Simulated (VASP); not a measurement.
# YNi2B2C (I4/mmm) in VASP: single point with r2SCAN

Aim: the single point of YNi2B2C with r2SCAN.

Program: VASP 6.6.1. These are calculated values, not measurements. Logs are shortened: lines on timing, memory, paths and dates and some standing lists are left out, and cuts for length are marked.

### 1 The cell of the first run

The structure is tetragonal, space group I4/mmm (No. 139). Conventional cell: a = 3.549 Å, b = 3.549 Å, c = 10.373 Å, α = 90.00°, β = 90.00°, γ = 90.00°. Within 3.3 Å of Y (site symmetry 4/mmm) lie 4 C at 2.51 Å and 8 B at 2.92 Å and 8 Ni at 3.14 Å. Within 2.8 Å of Ni (site symmetry -4m2) lie 4 B at 2.09 Å and 4 Ni at 2.51 Å. B (site symmetry 4mm) has 1 C at 1.49 Å within 2.0 Å. C (site symmetry 4/mmm) has 2 B at 1.49 Å within 2.0 Å.

### 2 Single point, r2SCAN

Input file POSCAR:

```
YNi2B2C
1.0
   -1.7743950000      1.7743950000      5.1862560000
    1.7743950000     -1.7743950000      5.1862560000
    1.7743950000      1.7743950000     -5.1862560000
Y Ni B C
1 2 2 1
Direct
    0.5000000000      0.5000000000      0.0000000000
    0.7500000000      0.2500000000      0.5000000000
    0.2500000000      0.7500000000      0.5000000000
    0.1439020000      0.1439020000      0.0000000000
    0.8560980000      0.8560980000      0.0000000000
    0.0000000000      0.0000000000      0.0000000000
```

Input file INCAR.step1:

```
SYSTEM = YNi2B2C
  PREC = Accurate
  ENCUT = 660
  ISMEAR = 0
  SIGMA = 0.1
  LREAL = .False.
  LASPH = .True.
  NELM = 120
  NBANDS = 30
  GGA = PE
  ALGO = Normal
  EDIFF = 1E-5
  LWAVE = .True.
  LCHARG = .False.
  GGA_COMPAT = .False.
```

Input file INCAR.step2:

```
SYSTEM = YNi2B2C
  PREC = Accurate
  ENCUT = 660
  EDIFF = 1E-6
  ISMEAR = 0
  SIGMA = 0.1
  LREAL = .False.
  LASPH = .True.
  NELM = 120
  ALGO = Normal
  ISIF = 2
  LWAVE = .False.
  LCHARG = .False.
  METAGGA = R2SCAN
  LMIXTAU = .True.
  NBANDS = 30
  ISTART = 1
  GGA_COMPAT = .False.
```

Input file KPOINTS:

```
regular mesh
0
Gamma
  8 8 8
  0 0 0
```

Potentials or basis: VASP PAW PBE potentials, release 64 (Y_sv, Ni, B, C).

On the command line:

```console
$ cat potpaw_PBE.64/Y_sv/POTCAR potpaw_PBE.64/Ni/POTCAR potpaw_PBE.64/B/POTCAR potpaw_PBE.64/C/POTCAR > POTCAR
$ cp INCAR.step1 INCAR
$ mpirun -np 1 vasp_std > vasp.out
$ cp INCAR.step2 INCAR
$ mpirun -np 1 vasp_std > vasp.out
```

OUTCAR:

```text
SYSTEM = YNi2B2C
   PREC = Accurate
   ENCUT = 660
   EDIFF = 1E-6
   ISMEAR = 0
   LREAL = .False.
   LASPH = .True.
   NELM = 120
   ISIF = 2
   METAGGA = R2SCAN
   ISTART = 1

 ion  position               nearest neighbor table
   1  0.500  0.500  0.000-   6 2.51   6 2.51   6 2.51   6 2.51   4 2.92   4 2.92   5 2.92   4 2.92
                             5 2.92   4 2.92   5 2.92   5 2.92   3 3.14   2 3.14   3 3.14   3 3.14
   2  0.750  0.250  0.500-   5 2.09   4 2.09   5 2.09   4 2.09   3 2.51   3 2.51   3 2.51   3 2.51
                             1 3.14   1 3.14   1 3.14   1 3.14
   3  0.250  0.750  0.500-   5 2.09   4 2.09   5 2.09   4 2.09   2 2.51   2 2.51   2 2.51   2 2.51
                             1 3.14   1 3.14   1 3.14   1 3.14
   4  0.144  0.144  0.000-   6 1.49   3 2.09   2 2.09   2 2.09   3 2.09   1 2.92   1 2.92   1 2.92
                             1 2.92
   5  0.856  0.856  0.000-   6 1.49   3 2.09   2 2.09   2 2.09   3 2.09   1 2.92   1 2.92   1 2.92
                             1 2.92
   6  0.000  0.000  0.000-   4 1.49   5 1.49   1 2.51   1 2.51   1 2.51   1 2.51

  LATTYP: Found a body centered tetragonal cell.
 ALAT       =     3.5487900000
 C/A-ratio  =     2.9228305986

  Lattice vectors:

 A1 = (  -1.7743950000,   1.7743950000,   5.1862560000)
 A2 = (   1.7743950000,  -1.7743950000,   5.1862560000)
 A3 = (   1.7743950000,   1.7743950000,  -5.1862560000)

Analysis of symmetry for initial positions (statically):
=====================================================================
 Subroutine PRICEL returns:
 Original cell was already a primitive cell.

 Routine SETGRP: Setting up the symmetry group for a
 body centered tetragonal supercell.

 Subroutine GETGRP returns: Found 16 space group operations
 (whereof 16 operations were pure point group operations)
 out of a pool of 16 trial point group operations.

The static configuration has the point symmetry D_4h.

Analysis of symmetry for dynamics (positions and initial velocities):
=====================================================================
 Subroutine PRICEL returns:
 Original cell was already a primitive cell.

 Routine SETGRP: Setting up the symmetry group for a
 body centered tetragonal supercell.

 Subroutine GETGRP returns: Found 16 space group operations
 (whereof 16 operations were pure point group operations)
 out of a pool of 16 trial point group operations.

The dynamic configuration has the point symmetry D_4h.

 Subroutine INISYM returns: Found 16 space group operations
 (whereof 16 operations are pure point group operations),
 and found     1 'primitive' translations

----------------------------------------------------------------------------------------

                                     Primitive cell

  volume of cell :      65.3152

  direct lattice vectors                    reciprocal lattice vectors
    -1.774395000  1.774395000  5.186256000     0.000000000  0.281786186  0.096408662
     1.774395000 -1.774395000  5.186256000     0.281786186  0.000000000  0.096408662
     1.774395000  1.774395000 -5.186256000     0.281786186  0.281786186  0.000000000

  length of vectors
     5.761441359  5.761441359  5.761441359     0.297822237  0.297822237  0.398505846

  position of ions in fractional coordinates (direct lattice)
     0.500000000  0.500000000  0.000000000
     0.750000000  0.250000000  0.500000000
     0.250000000  0.750000000  0.500000000
     0.143902000  0.143902000  0.000000000
     0.856098000  0.856098000  0.000000000
     0.000000000  0.000000000  0.000000000

  ion indices of the primitive-cell ions
   primitive index   ion index
                 1           1
                 2           2
                 3           3
                 4           4
                 5           5
                 6           6

----------------------------------------------------------------------------------------

 KPOINTS: regular mesh

Automatic generation of k-mesh.
 Grid dimensions read from file:
 generate k-points for:    8    8    8

 Generating k-lattice:

  Cartesian coordinates                     Fractional coordinates (reciprocal lattice)
     0.000000000  0.035223273  0.012051083     0.125000000 -0.000000000  0.000000000
     0.035223273  0.000000000  0.012051083    -0.000000000  0.125000000  0.000000000
     0.035223273  0.035223273  0.000000000     0.000000000  0.000000000  0.125000000

  Length of vectors
     0.037227780  0.037227780  0.049813231

  Shift w.r.t. Gamma in fractional coordinates (k-lattice)
     0.000000000  0.000000000  0.000000000

 Subroutine IBZKPT returns following result:
 ===========================================

 Found     59 irreducible k-points:

 Following reciprocal coordinates:
            Coordinates               Weight
  0.000000  0.000000  0.000000      1.000000
  0.125000 -0.000000  0.000000      8.000000
  0.250000 -0.000000  0.000000      8.000000
  0.375000  0.000000  0.000000      8.000000
  0.500000 -0.000000  0.000000      4.000000
  0.125000  0.125000  0.000000      8.000000
[... 16 lines left out ...]
  0.250000  0.125000  0.125000     16.000000
  0.375000  0.125000  0.125000      8.000000
 [... further k-points ...]
   k-points           NKPTS =     59   k-points in BZ     NKDIM =     59   number of bands    NBANDS=     30
   number of dos      NEDOS =    301   number of ions     NIONS =      6
   total plane-waves  NPLWV = 110592
   dimension x,y,z NGX =    48 NGY =   48 NGZ =   48
   dimension x,y,z NGXF=    96 NGYF=   96 NGZF=   96
   ions per type =               1   2   2   1
   NGX,Y,Z   is equivalent  to a cutoff of  13.85, 13.85, 13.85 a.u.
   NGXF,Y,Z  is equivalent  to a cutoff of  27.70, 27.70, 27.70 a.u.
 SYSTEM =  YNi2B2C
   PREC   = accura    normal or accurate (medium, high low for compatibility)
   ISTART =      1    job   : 0-new  1-cont  2-samecut
   ICHARG =      0    charge: 1-file 2-atom 10-const
   ISPIN  =      1    spin polarized calculation?
   LNONCOLLINEAR =      F non collinear calculations
   LSORBIT =      F    spin-orbit coupling
   LASPH  =      T    aspherical Exc in radial PAW
   ENCUT  =  660.0 eV  48.51 Ry    6.96 a.u.  12.07 12.07 12.07*2*pi/ulx,y,z
   NELM   =    120;   NELMIN=  2; NELMDL=  0     # of ELM steps
   EDIFF  = 0.1E-05   stopping-criterion for ELM
   LREAL  =      F    real-space projection
   EDIFFG = 0.1E-04   stopping-criterion for IOM
   NSW    =      0    number of steps for IOM
   IBRION =     -1    ionic relax: 0-MD 1-quasi-New 2-CG
   NFREE  =      0    steps in history (QN), initial steepest desc. (CG)
   ISIF   =      2    stress and relaxation
   ISYM   =      2    0-nonsym 1-usesym 2-fastsym
   POTIM  = 0.5000    time-step for ionic-motion
   TEBEG  =    0.0;   TEEND  =   0.0 temperature during run
   PSTRESS=    0.0 pullay stress
   NELECT =      41.0000    total number of electrons
   NUPDOWN=      -1.0000    fix difference up-down
   EMIN   =  10.00;   EMAX   =-10.00  energy-range for DOS
   EFERMI =   0.00;   METHOD = LEGACY
   ISMEAR =     0;   SIGMA  =   0.10  broadening in eV -4-tet -1-fermi 0-gaus
   EFERMI_NEDOS =   21; number of points for ismear=-14 and -15
   IALGO  =     38    algorithm
   IMIX   =      4    mixing-type and parameters
     AMIX     =   0.40;   BMIX     =  1.00
     AMIX_MAG =   1.60;   BMIX_MAG =  1.00
  volume/ion in A,a.u.               =      10.89        73.46
  Fermi-wavevector in a.u.,A,eV,Ry     =   1.401731  2.648887 26.733395  1.964849
  Thomas-Fermi vector in A             =   2.524563
   LORBIT       =      0    0 simple, 1 ext, 2 COOP (PROOUT), +10 PAW based schemes
   METAGGA = R2SCAN    functional components
   LHFCALC =     F    Hartree Fock is set to
   AEXX    =    0.0000 exact exchange contribution
   IVDW    =     0    specifies the selected vdW correction
   LEPSILON=     F    determine dielectric tensor
   LRPA    =     F    only Hartree local field effects (RPA)
 non-spin polarized calculation
 Gauss-broadening in eV      SIGMA  =   0.10
  energy-cutoff  :      660.00
  volume of cell :       65.32
 maximum number of plane-waves:      2566
   NGX = 25   NGY = 25   NGZ = 25

 number of electron      41.0000004 magnetization

 Free energy of the ion-electron system (eV)
  ---------------------------------------------------
  ext. energy  EPLUGINS =         0.00000000
  ---------------------------------------------------
  free energy    TOTEN  =       -72.23788946 eV

  energy without entropy =      -72.22616826  energy(sigma->0) =      -72.23202886

 E-fermi :   7.2486     XC(G=0): -12.8916

 val. band max:        7.2484522466   @ k =  -0.2500  -0.3750   0.1250
 cond. band min:       7.2930398020   @ k =   0.3750   0.2500   0.0000
 fundamental gap:      0.0445875554
 Fermi energy:         7.2485859959

 k-point     1 :       0.0000    0.0000    0.0000
  band No.  band energies     occupation
      1     -36.6330      2.00000
      2     -16.0503      2.00000
      3     -15.9144      2.00000
      4     -15.9144      2.00000
      5      -7.3130      2.00000
      6      -2.0556      2.00000
[... 22 lines left out ...]
     29      13.8060      0.00000
     30      14.4368      0.00000

 k-point     2 :       0.1250   -0.0000    0.0000
  band No.  band energies     occupation
      1     -36.6285      2.00000
      2     -16.0424      2.00000
      3     -15.9963      2.00000
      4     -15.9040      2.00000
      5      -7.1392      2.00000
      6      -2.3186      2.00000
[... 22 lines left out ...]
     29      14.0506      0.00000
     30      14.3209      0.00000

 k-point     3 :       0.2500   -0.0000    0.0000
  band No.  band energies     occupation
      1     -36.6176      2.00000
      2     -16.1861      2.00000
      3     -16.0231      2.00000
      4     -15.8787      2.00000
      5      -6.7008      2.00000
      6      -2.4907      2.00000
[... 22 lines left out ...]
     29      14.2776      0.00000
     30      14.4848      0.00000

 k-point     4 :       0.3750    0.0000    0.0000
  band No.  band energies     occupation
      1     -36.6067      2.00000
      2     -16.3659      2.00000
      3     -16.0035      2.00000
      4     -15.8531      2.00000
      5      -6.2211      2.00000
      6      -2.5914      2.00000
[... 22 lines left out ...]
     29      14.6215      0.00000
     30      15.6273      0.00000

 k-point     5 :       0.5000   -0.0000    0.0000
  band No.  band energies     occupation
      1     -36.6022      2.00000
      2     -16.4377      2.00000
      3     -15.9953      2.00000
      4     -15.8424      2.00000
      5      -6.0040      2.00000
      6      -2.6286      2.00000
[... 22 lines left out ...]
     29      14.0351      0.00000
     30      15.9859      0.00000
[... 526 lines left out ...]
     29      14.4056      0.00000
     30      14.6250      0.00000

 k-point    22 :       0.1250    0.1250    0.1250
  band No.  band energies     occupation
      1     -36.6027      2.00000
      2     -16.1550      2.00000
      3     -16.0904      2.00000
      4     -15.9963      2.00000
      5      -6.5172      2.00000
      6      -2.2774      2.00000
[... 22 lines left out ...]
     29      13.5340      0.00000
     30      15.4516      0.00000

 k-point    23 :       0.2500    0.1250    0.1250
  band No.  band energies     occupation
      1     -36.5920      2.00000
      2     -16.2889      2.00000
      3     -16.0747      2.00000
      4     -15.9783      2.00000
      5      -6.4004      2.00000
      6      -2.2653      2.00000
[... 22 lines left out ...]
     29      13.6133      0.00000
     30      15.7623      0.00000

 k-point    24 :       0.3750    0.1250    0.1250
  band No.  band energies     occupation
      1     -36.5876      2.00000
      2     -16.3525      2.00000
      3     -16.0580      2.00000
      4     -15.9708      2.00000
      5      -6.3597      2.00000
      6      -2.2484      2.00000
[... 22 lines left out ...]
     29      14.1957      0.00000
     30      15.9550      0.00000

 [... further k-points ...]

------------------------ aborting loop because EDIFF is reached ----------------------------------------

  FORCE on cell =-STRESS in cart. coord.  units (eV):
  Direction    XX          YY          ZZ          XY          YZ          ZX
  --------------------------------------------------------------------------------------
  -------------------------------------------------------------------------------------
  Total       -1.3537491     -1.3537491     -0.4423690      0.0000000      0.0000000      0.0000000
  in kB      -33.2073482    -33.2073482    -10.8512745      0.0000000      0.0000000      0.0000000
  external PRESSURE =     -25.7553237 kB  Pullay stress =       0.0000000 kB

 VOLUME and BASIS-vectors are now :
 -----------------------------------------------------------------------------
  energy-cutoff  :      660.00
  volume of cell :       65.32
      direct lattice vectors                 reciprocal lattice vectors
    -1.774395000  1.774395000  5.186256000     0.000000000  0.281786186  0.096408662
     1.774395000 -1.774395000  5.186256000     0.281786186  0.000000000  0.096408662
     1.774395000  1.774395000 -5.186256000     0.281786186  0.281786186  0.000000000

 POSITION                                       TOTAL-FORCE (eV/Angst)
 -----------------------------------------------------------------------------------
      0.00000      0.00000      5.18626         0.000000      0.000000     -0.000000
      0.00000      1.77439      2.59313         0.000000      0.000000     -0.000000
      1.77439      0.00000      2.59313         0.000000      0.000000     -0.000000
      0.00000      0.00000      1.49263        -0.000000     -0.000000      0.122280
      0.00000      0.00000      8.87989        -0.000000     -0.000000     -0.122280
      0.00000      0.00000      0.00000         0.000000      0.000000      0.000000
 -----------------------------------------------------------------------------------
    total drift:                                0.000000     -0.000000      0.000000

  FREE ENERGIE OF THE ION-ELECTRON SYSTEM (eV)
  ---------------------------------------------------
  free  energy   TOTEN  =       -72.2378894647 eV

  energy  without entropy=      -72.2261682562  energy(sigma->0) =      -72.23202886
```

Wall time 20 min (1 thread of Intel Xeon 8259CL, shared host); peak memory 0.53 GiB.

Results:

```yaml
Free_energy: -72.2379 eV
Pressure: -2.6 GPa
Largest_force: 0.122 eV/Å
Band_gap_on_the_k_mesh: zero (an odd number of electrons rules out a gap without spin polarisation)
```

Forces in eV/Å, atoms in the order of the input:
```
Y    0.000  0.000  0.000
Ni   0.000  0.000  0.000
Ni   0.000  0.000  0.000
B    0.000  0.000  0.122
B    0.000  0.000 -0.122
C    0.000  0.000  0.000
```

Stress tensor (GPa, compression positive):
```
-3.32  0.00  0.00
 0.00 -3.32  0.00
 0.00  0.00 -1.09
```

Caveat: the PAW data sets were made with another functional, which shifts forces and pressure a little; an odd number of electrons without spin polarisation forces a metal; a magnetic or distorted state may lie lower.

The gap in the log of VASP goes by the Fermi energy; the results here count the filled bands.